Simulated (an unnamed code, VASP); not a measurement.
# TaP in two plane-wave programs, part 3 of 3

Aim: how closely do two programs agree when they are given the same cell, functional and k mesh?

VASP 6.6.1 and the unnamed code.

So far: Starting point; the unnamed code: zone-centre phonons, LDA; VASP: zone-centre phonons, LDA.

## Step 3: VASP: zone-centre phonons, LDA (continued)

Level of this step: LDA; plane waves and PAW (Ta_pv, P) (VASP).

Numbers of over 12 decimals in the logs are rounded to 6 here.

From OUTCAR (step 3):

```text
ion  position               nearest neighbor table
   1  0.749  0.749  0.000-   4 2.50   4 2.50   3 2.51   3 2.51   3 2.51   3 2.51   2 3.25   2 3.25
                             2 3.25   2 3.25
   2  0.499  0.999  0.500-   3 2.50   3 2.50   4 2.51   4 2.51   4 2.51   4 2.51   1 3.25   1 3.25
                             1 3.25   1 3.25
   3  0.167  0.167  0.000-   2 2.50   2 2.50   1 2.51   1 2.51   1 2.51   1 2.51
   4  0.917  0.417  0.500-   1 2.50   1 2.50   2 2.51   2 2.51   2 2.51   2 2.51

  LATTYP: Found a body centered tetragonal cell.
 ALAT       =     3.2937889348
 C/A-ratio  =     3.4073753245

 Subroutine GETGRP returns: Found  8 space group operations
 (whereof  4 operations were pure point group operations)

The static configuration has the point symmetry C_2v.
 The point group associated with its full space group is C_4v.

 Found    244 irreducible k-points:

   k-points           NKPTS =    244   k-points in BZ     NKDIM =    244   number of bands    NBANDS=     22

   dimension x,y,z NGX =    42 NGY =   42 NGZ =   42
   dimension x,y,z NGXF=    84 NGYF=   84 NGZF=   84

   ENCUT  =  450.0 eV  33.07 Ry    5.75 a.u.  10.51 10.51 10.51*2*pi/ulx,y,z

   NELECT =      32.0000    total number of electrons

 k-points in reciprocal lattice and weights: Automatic mesh
   0.00000000  0.00000000  0.00000000       0.000
   0.07142857  0.00000000  0.00000000       0.003
   0.14285714  0.00000000  0.00000000       0.003
   0.21428571  0.00000000  0.00000000       0.003
   0.28571429  0.00000000 -0.00000000       0.003
   0.35714286  0.00000000  0.00000000       0.003
   0.42857143  0.00000000  0.00000000       0.003
   0.50000000  0.00000000  0.00000000       0.001
   0.07142857  0.07142857  0.00000000       0.003
[...]
-0.42857143 -0.42857143  0.42857143       0.001
   0.50000000  0.50000000  0.50000000       0.000

 average (electrostatic) potential at core
       1 -34.9805       2 -34.9805       3 -81.4730       4 -81.4730

  Total        0.0009639      0.0009639     -0.0063696      0.0000000      0.0000000      0.0000000
  in kB        0.0253673      0.0253673     -0.1676282      0.0000000      0.0000000      0.0000000
  external PRESSURE =      -0.0389646 kB  Pullay stress =       0.0000000 kB

  energy-cutoff  :      450.00
  volume of cell :       60.88
      direct lattice vectors                 reciprocal lattice vectors
    -1.646894467  1.646894467  5.611587570     0.000000000  0.303601724  0.089101345
     1.646894467 -1.646894467  5.611587570     0.303601724  0.000000000  0.089101345
     1.646894467  1.646894467 -5.611587570     0.303601724  0.303601724  0.000000000

 POSITION                                       TOTAL-FORCE (eV/Angst)
 -----------------------------------------------------------------------------------
      0.00000      0.00000      8.41012        -0.000000      0.000000     -0.000154
      1.64689      0.00000      5.60433         0.000000     -0.000000     -0.000154
      0.00000      0.00000      1.87033         0.000000      0.000000      0.000154
      0.00000      1.64689      4.67612        -0.000000     -0.000000      0.000154
 -----------------------------------------------------------------------------------
    total drift:                                0.000000      0.000000     -0.000122

 Eigenvectors and eigenvalues of the dynamical matrix
 ----------------------------------------------------

   1 f  =   12.443000 THz    78.181673 2PiTHz  415.053797 cm-1    51.460089 meV
             X         Y         Z           dx          dy          dz
      0.000000  0.000000  8.410121     0.000000   -0.000000    0.022158
      1.646894  0.000000  5.604328     0.000000    0.000000   -0.022158
      0.000000  0.000000  1.870329     0.000000    0.000000    0.706760
      0.000000  1.646894  4.676123    -0.000000   -0.000000   -0.706760

   2 f  =   11.345381 THz    71.285130 2PiTHz  378.441169 cm-1    46.920704 meV
             X         Y         Z           dx          dy          dz
      0.000000  0.000000  8.410121    -0.054579    0.218019    0.000000
      1.646894  0.000000  5.604328    -0.114256    0.104145    0.000000
      0.000000  0.000000  1.870329    -0.036994   -0.849217   -0.000000
      0.000000  1.646894  4.676123     0.445047    0.070591   -0.000000

   3 f  =   11.345381 THz    71.285130 2PiTHz  378.441169 cm-1    46.920704 meV
             X         Y         Z           dx          dy          dz
      0.000000  0.000000  8.410121     0.104145    0.114256   -0.000000
      1.646894  0.000000  5.604328     0.218019    0.054579   -0.000000
      0.000000  0.000000  1.870329     0.070591   -0.445047    0.000000
      0.000000  1.646894  4.676123    -0.849217    0.036994    0.000000

   4 f  =   11.251246 THz    70.693664 2PiTHz  375.301172 cm-1    46.531394 meV
             X         Y         Z           dx          dy          dz
      0.000000  0.000000  8.410121    -0.000000    0.000000   -0.270336
      1.646894  0.000000  5.604328    -0.000000    0.000000   -0.270336
      0.000000  0.000000  1.870329    -0.000000   -0.000000    0.653390
      0.000000  1.646894  4.676123     0.000000   -0.000000    0.653390

   5 f  =   10.094437 THz    63.425215 2PiTHz  336.714159 cm-1    41.747216 meV
             X         Y         Z           dx          dy          dz
      0.000000  0.000000  8.410121     0.040516   -0.018607   -0.000000
      1.646894  0.000000  5.604328     0.002020   -0.373178   -0.000000
      0.000000  0.000000  1.870329    -0.099982    0.026007    0.000000
      0.000000  1.646894  4.676123    -0.002824    0.920905   -0.000000

   6 f  =   10.094437 THz    63.425215 2PiTHz  336.714159 cm-1    41.747216 meV
             X         Y         Z           dx          dy          dz
      0.000000  0.000000  8.410121     0.373178    0.002020   -0.000000
      1.646894  0.000000  5.604328     0.018607    0.040516    0.000000
      0.000000  0.000000  1.870329    -0.920905   -0.002824   -0.000000
      0.000000  1.646894  4.676123    -0.026007   -0.099982   -0.000000

   7 f  =    5.751333 THz    36.136689 2PiTHz  191.843809 cm-1    23.785590 meV
             X         Y         Z           dx          dy          dz
      0.000000  0.000000  8.410121     0.000000    0.000000   -0.706760
      1.646894  0.000000  5.604328    -0.000000   -0.000000    0.706760
      0.000000  0.000000  1.870329     0.000000   -0.000000    0.022158
      0.000000  1.646894  4.676123     0.000000   -0.000000   -0.022158

   8 f  =    4.366016 THz    27.432485 2PiTHz  145.634606 cm-1    18.056382 meV
             X         Y         Z           dx          dy          dz
      0.000000  0.000000  8.410121     0.061173   -0.712426   -0.000000
      1.646894  0.000000  5.604328    -0.067682    0.643917    0.000000
      0.000000  0.000000  1.870329     0.023645   -0.083244    0.000000
      0.000000  1.646894  4.676123    -0.007908    0.248891   -0.000000

   9 f  =    4.366016 THz    27.432485 2PiTHz  145.634606 cm-1    18.056382 meV
             X         Y         Z           dx          dy          dz
      0.000000  0.000000  8.410121    -0.643917   -0.067682   -0.000000
      1.646894  0.000000  5.604328     0.712426    0.061173    0.000000
      0.000000  0.000000  1.870329    -0.248891   -0.007908    0.000000
      0.000000  1.646894  4.676123     0.083244    0.023645   -0.000000

  10 f/i=    0.000083 THz     0.000520 2PiTHz    0.002760 cm-1     0.000342 meV
             X         Y         Z           dx          dy          dz
      0.000000  0.000000  8.410121    -0.000000    0.000000   -0.653390
      1.646894  0.000000  5.604328    -0.000000    0.000000   -0.653390
      0.000000  0.000000  1.870329    -0.000000    0.000000   -0.270336
      0.000000  1.646894  4.676123    -0.000000    0.000000   -0.270336

  11 f/i=    0.000200 THz     0.001257 2PiTHz    0.006676 cm-1     0.000828 meV
             X         Y         Z           dx          dy          dz
      0.000000  0.000000  8.410121     0.551460    0.350431    0.000000
      1.646894  0.000000  5.604328     0.551480    0.350418    0.000000
      0.000000  0.000000  1.870329     0.228167    0.144992    0.000000
      0.000000  1.646894  4.676123     0.228176    0.144986    0.000000

  12 f/i=    0.000200 THz     0.001257 2PiTHz    0.006676 cm-1     0.000828 meV
             X         Y         Z           dx          dy          dz
      0.000000  0.000000  8.410121     0.350418   -0.551480   -0.000000
      1.646894  0.000000  5.604328     0.350431   -0.551460   -0.000000
      0.000000  0.000000  1.870329     0.144986   -0.228176   -0.000000
      0.000000  1.646894  4.676123     0.144992   -0.228167   -0.000000

 ELASTIC MODULI CONTR FROM IONIC RELAXATION (kBar)
 Direction    XX          YY          ZZ          XY          YZ          ZX
 --------------------------------------------------------------------------------
 XX        -120.3049     43.2175     95.6665      0.0000      0.0000      0.0000
 YY          43.2175   -120.3049     95.6665      0.0000     -0.0000     -0.0000
 ZZ          95.6665     95.6665   -237.4470      0.0000     -0.0000     -0.0000
 XY           0.0000      0.0000      0.0000      0.0000      0.0000      0.0000
 YZ           0.0000     -0.0000     -0.0000      0.0000   -524.3817      0.0000
 ZX           0.0000     -0.0000     -0.0000      0.0000      0.0000   -561.5870
 --------------------------------------------------------------------------------
```

## Step 4: Differences

Known differences besides the PAW data sets themselves: the two LDA forms differ slightly; the data sets hold 36 valence electrons in the unnamed code (default PAW (the set named soft_2) files) and 32 in VASP; the cutoff is 420 eV in the unnamed code and 450 eV in VASP; the unnamed code makes its cores anew for this functional, VASP keeps those of its LDA data sets. Total energies have different zeros and are not compared.

The two programs side by side:

```csv
quantity,unnamed code,VASP,difference
mode 4 to 5 (cm⁻¹),145.1,145.6,-0.35 %
mode 6 (cm⁻¹),191.1,191.8,-0.39 %
mode 7 to 8 (cm⁻¹),335.5,336.7,-0.36 %
mode 9 (cm⁻¹),374.5,375.3,-0.22 %
mode 10 to 11 (cm⁻¹),375.9,378.4,-0.67 %
mode 12 (cm⁻¹),414.0,415.1,-0.25 %
```

## Step 5: Results

```
difference in mode 10 to 11 (zone-centre phonons, LDA) : -0.67 %
```

What this shows: The difference in mode 10 to 11 is -0.67 % (zone-centre phonons, LDA), within the 3 % picked in this series as the mark of a large difference. 1 further run on this material is not shown. How closely two codes agree says nothing of how well the functional describes the real material.

Wall times of the underlying runs (DFPT phonons, LDA, TaP, 4 atoms, k-mesh 14×14×14), on shared hosts:

| program | cutoff | hardware | wall time |
| --- | --- | --- | --- |
| VASP | 450 eV | 8 MPI ranks of Intel Xeon Platinum 8488C (Sapphire Rapids) | not given |
| unnamed code | 420 eV | 4 threads of Arm Neoverse V1 | 3.4 min |

[Lines on the potential files, build, host, timing and source positions are cut from VASP's logs without a mark.]

[Logs are printed without paths, hosts, clocks, repeated set-up lines and the standing remarks that a program may print on its own settings, such as how far it seeks lower states.]

[Hosts, paths, dates, database ids (printed as entryN), source tags and the programs' standing remarks are cut or masked in the printed files.]
